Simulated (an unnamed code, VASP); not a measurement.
## Cross-check of CeO2 between VASP and the unnamed code

One calculation is typed for both programs; each brings its own data sets. How far apart do they land? The cell is taken from a series of runs on this material, whose earlier steps may have relaxed, scaled, displaced or heated it; both programs get it as it stands.

Main program and level: unnamed code; plane waves, with VASP 6.6.1 beside it; HSE06.

## Step 1: Set-up

Symmetry: Fm-3m, No. 225, cubic system. The conventional cell has a = 5.353 Å, b = 5.353 Å, c = 5.353 Å, α = 90.00°, β = 90.00°, γ = 90.00°. Nearest to Ce lie 8 O at 2.32 Å. O has 4 Ce at 2.32 Å nearest. Farther neighbours and most contacts between anions are not listed.

Structure file:

```cif
data_structure
_symmetry_space_group_name_H-M 'Fm-3m'
_symmetry_Int_Tables_number 225
_cell_length_a 5.3532
_cell_length_b 5.3532
_cell_length_c 5.3532
_cell_angle_alpha 90.000
_cell_angle_beta 90.000
_cell_angle_gamma 90.000
_cell_volume 153.41
loop_
_atom_site_label
_atom_site_type_symbol
_atom_site_symmetry_multiplicity
_atom_site_Wyckoff_symbol
_atom_site_fract_x
_atom_site_fract_y
_atom_site_fract_z
_atom_site_occupancy
Ce1 Ce 4 a 0.00000 0.00000 0.00000 1
O1 O 8 c 0.25000 0.75000 0.75000 1
```

## Step 2: VASP: single point, HSE06

With cell and atoms fixed, the geometry can't cause a difference; cores, projectors, grids and the points listed under the comparison can.

Lines of VASP's logs that name or quote its potential files are left out.

The run reads the wave functions of an earlier VASP run, which isn't shown here.

Contents of INCAR:

```
SYSTEM = CeO2
PREC = Accurate
ENCUT = 520
EDIFF = 1E-06
NELM = 100
ISMEAR = 0
SIGMA = 0.01
LREAL = .FALSE.
ALGO = Normal
LHFCALC = .TRUE.
AEXX = 0.25
GGA = PE
HFSCREEN = 0.208
LASPH = .TRUE.
NBANDS = 18
PRECFOCK = Fast
LORBIT = 11
LWAVE = .FALSE.
LCHARG = .FALSE.
KPAR = 8
ISIF = 2
```

Contents of POSCAR:

```
CeO2
1.0
    0.0000000000      2.6766135000      2.6766135000
    2.6766135000      0.0000000000      2.6766135000
    2.6766135000      2.6766135000      0.0000000000
Ce O
1 2
Direct
    0.0000000000      0.0000000000      0.0000000000
    0.2500000000      0.2500000000      0.2500000000
    0.7500000000      0.7500000000      0.7500000000
```

Contents of KPOINTS:

```
Automatic mesh
0
Gamma
4 4 4
0 0 0
```

The projector-augmented-wave data sets are Ce and O (PBE family, release 64).

Command:

```
> mpirun -np 8 vasp_std
```

Numbers of over 12 decimals in the logs are rounded to 6 here.

Log:

```text
[banner, memory and clock lines left out]
running    8 mpi-ranks, on    1 nodes
 distrk:  each k-point on    1 cores,    8 groups
 distr:  one band on    1 cores,    1 groups

 POSCAR found type information on POSCAR CeO
 POSCAR found :  2 types and       3 ions
|                                                                             |
|           W    W    AA    RRRRR   N    N  II  N    N   GGGG   !!!           |
|           W    W   A  A   R    R  NN   N  II  NN   N  G    G  !!!           |
|           W    W  A    A  R    R  N N  N  II  N N  N  G       !!!           |
|           W WW W  AAAAAA  RRRRR   N  N N  II  N  N N  G  GGG   !            |
|           WW  WW  A    A  R   R   N   NN  II  N   NN  G    G                |
|           W    W  A    A  R    R  N    N  II  N    N   GGGG   !!!           |
|                                                                             |
|     For optimal performance we recommend to set                             |
|       NCORE = 2 up to number-of-cores-per-socket                            |
|     NCORE specifies how many cores store one orbital (NPAR=cpu/NCORE).      |
|     This setting can greatly improve the performance of VASP for DFT.       |
|     The default, NCORE=1 might be grossly inefficient on modern             |
|     multi-core architectures or massively parallel machines. Do your        |
|     Unfortunately you need to use the default for GW and RPA                |
|     calculations (for HF NCORE is supported but not extensively tested      |
|     yet).                                                                   |
|                                                                             |

 LDA part: xc-table for (Slater+PW92), standard interpolation
 found WAVECAR, reading the header
 POSCAR, INCAR and KPOINTS ok, starting setup
 FFT: planning ... GRIDC
 FFT: planning ... GRID_SOFT
 FFT: planning ... GRID
 reading WAVECAR
 the WAVECAR file was read successfully
 initial charge from wavefunction
 entering main loop
       N       E                     dE             d eps       ncg     rms          rms(c)
DAV:   1    -0.325633931758E+02   -0.32563E+02   -0.39530E+00   336   0.300E+01    0.865E+00
DAV:   2    -0.321250329255E+02    0.43836E+00   -0.14875E+00   328   0.141E+01    0.185E+00
DAV:   3    -0.321854352481E+02   -0.60402E-01   -0.24461E-01   414   0.493E+00    0.109E+00
DAV:   4    -0.321659870394E+02    0.19448E-01   -0.14663E-01   400   0.406E+00    0.713E-01
DAV:   5    -0.321697216376E+02   -0.37346E-02   -0.91464E-03   344   0.921E-01    0.210E-01
DAV:   6    -0.321696337817E+02    0.87856E-04   -0.83417E-03   480   0.901E-01    0.171E-01
DAV:   7    -0.321696027983E+02    0.30983E-04   -0.78178E-04   344   0.389E-01    0.905E-02
DAV:   8    -0.321696469959E+02   -0.44198E-04   -0.26728E-04   438   0.171E-01    0.801E-02
DAV:   9    -0.321696347568E+02    0.12239E-04   -0.75193E-05   424   0.985E-02    0.334E-02
DAV:  10    -0.321696386161E+02   -0.38593E-05   -0.69348E-06   366   0.193E-02    0.238E-02
DAV:  11    -0.321696389465E+02   -0.33038E-06   -0.52247E-06   354   0.281E-02
   1 F= -.32169639E+02 E0= -.32169639E+02  d E =-.128072E-54
```

From OUTCAR (step 2):

```text
ion  position               nearest neighbor table
   1  0.000  0.000  0.000-   3 2.32   3 2.32   3 2.32   2 2.32   3 2.32   2 2.32   2 2.32   2 2.32

  LATTYP: Found a face centered cubic cell.
 ALAT       =     5.3532270000

 Subroutine GETGRP returns: Found 48 space group operations
 (whereof 48 operations were pure point group operations)

The static configuration has the point symmetry O_h .

 Found      8 irreducible k-points:

   k-points           NKPTS =      8   k-points in BZ     NKDIM =     64   number of bands    NBANDS=     18

   dimension x,y,z NGX =    28 NGY =   28 NGZ =   28
   dimension x,y,z NGXF=    56 NGYF=   56 NGZF=   56

   ENCUT  =  520.0 eV  38.22 Ry    6.18 a.u.   7.04  7.04  7.04*2*pi/ulx,y,z

   NELECT =      24.0000    total number of electrons

 k-points in reciprocal lattice and weights: Automatic mesh
   0.00000000  0.00000000  0.00000000       0.016
   0.25000000  0.00000000  0.00000000       0.125
   0.50000000  0.00000000  0.00000000       0.062
   0.25000000  0.25000000  0.00000000       0.094
   0.50000000  0.25000000  0.00000000       0.375
  -0.25000000  0.25000000  0.00000000       0.188
   0.50000000  0.50000000  0.00000000       0.047
  -0.25000000  0.50000000  0.25000000       0.094

  exchange ACFDT corr.  =         0.00000000  see jH, gK, PRB 81, 115126

 average (electrostatic) potential at core
       1 -73.5642       2 -61.1744       3 -61.1744

 E-fermi :   4.9793

 k-point     1 :       0.0000    0.0000    0.0000
  band No.  band energies     occupation
    ...
      8       0.3181      2.00000
      9       0.3182      2.00000
     10       4.1838      2.00000
     11       4.1838      2.00000
     12       4.1838      2.00000
     13       9.0999      0.00000
     14       9.0999      0.00000
     15       9.0999      0.00000
     16       9.1174      0.00000
     17       9.7019      0.00000
    ...

 k-point     2 :       0.2500    0.0000    0.0000
  band No.  band energies     occupation
    ...
      8       0.8767      2.00000
      9       1.8679      2.00000
     10       3.7296      2.00000
     11       3.9723      2.00000
     12       3.9724      2.00000
     13       8.9867      0.00000
     14       8.9867      0.00000
     15       9.1060      0.00000
     16       9.1086      0.00000
     17       9.3113      0.00000
    ...

 k-point     3 :       0.5000    0.0000    0.0000
  band No.  band energies     occupation
    ...
      8       1.3432      2.00000
      9       3.3813      2.00000
     10       3.4535      2.00000
     11       3.9597      2.00000
     12       3.9598      2.00000
     13       8.5522      0.00000
     14       8.8805      0.00000
     15       8.8805      0.00000
     16       9.1120      0.00000
     17       9.5776      0.00000
    ...

  Total        1.2116285      1.2116285      1.2116285     -0.0000000     -0.0000000     -0.0000000
  in kB       50.6166124     50.6166124     50.6166124     -0.0000000     -0.0000000     -0.0000000
  external PRESSURE =      50.6166124 kB  Pullay stress =       0.0000000 kB

  energy-cutoff  :      520.00
  volume of cell :       38.35
      direct lattice vectors                 reciprocal lattice vectors
     0.000000000  2.676613500  2.676613500    -0.186803212  0.186803212  0.186803212
     2.676613500  0.000000000  2.676613500     0.186803212 -0.186803212  0.186803212
     2.676613500  2.676613500  0.000000000     0.186803212  0.186803212 -0.186803212

 POSITION                                       TOTAL-FORCE (eV/Angst)
 -----------------------------------------------------------------------------------
      0.00000      0.00000      0.00000         0.000000      0.000000     -0.000000
      1.33831      1.33831      1.33831        -0.000000     -0.000000     -0.000000
      4.01492      4.01492      4.01492         0.000000      0.000000      0.000000
 -----------------------------------------------------------------------------------
    total drift:                                0.000000      0.000000     -0.000002

  FREE ENERGIE OF THE ION-ELECTRON SYSTEM (eV)
  ---------------------------------------------------
  free  energy   TOTEN  =       -32.1696389465 eV

  energy  without entropy=      -32.1696389465  energy(sigma->0) =      -32.16963895

 total charge
# of ion       s       p       d       f       tot
--------------------------------------------------
    1        2.031   5.847   0.949   0.779   9.607
    2        1.579   3.507   0.000   0.000   5.086
    3        1.579   3.507   0.000   0.000   5.086
--------------------------------------------------
tot          5.189  12.862   0.949   0.779  19.779

[... 3 further parts left out ...]
```

This run has no spin polarisation, so a moment on Ce, if there is one, isn't seen. The k-mesh is coarse for exact exchange; levels may shift by about 0.1 eV on a finer one.

[end of part 1 of 2]

[Lines on the potential files, build, host, timing and source positions are cut from VASP's logs without a mark.]

[Logs are printed without paths, hosts, clocks, repeated set-up lines and the standing remarks that a program may print on its own settings, such as how far it seeks lower states.]

[Hosts, paths, dates, database ids (printed as entryN), source tags and the programs' standing remarks are cut or masked in the printed files.]

[VASP runs that did not converge can be left out without a line of their own.]
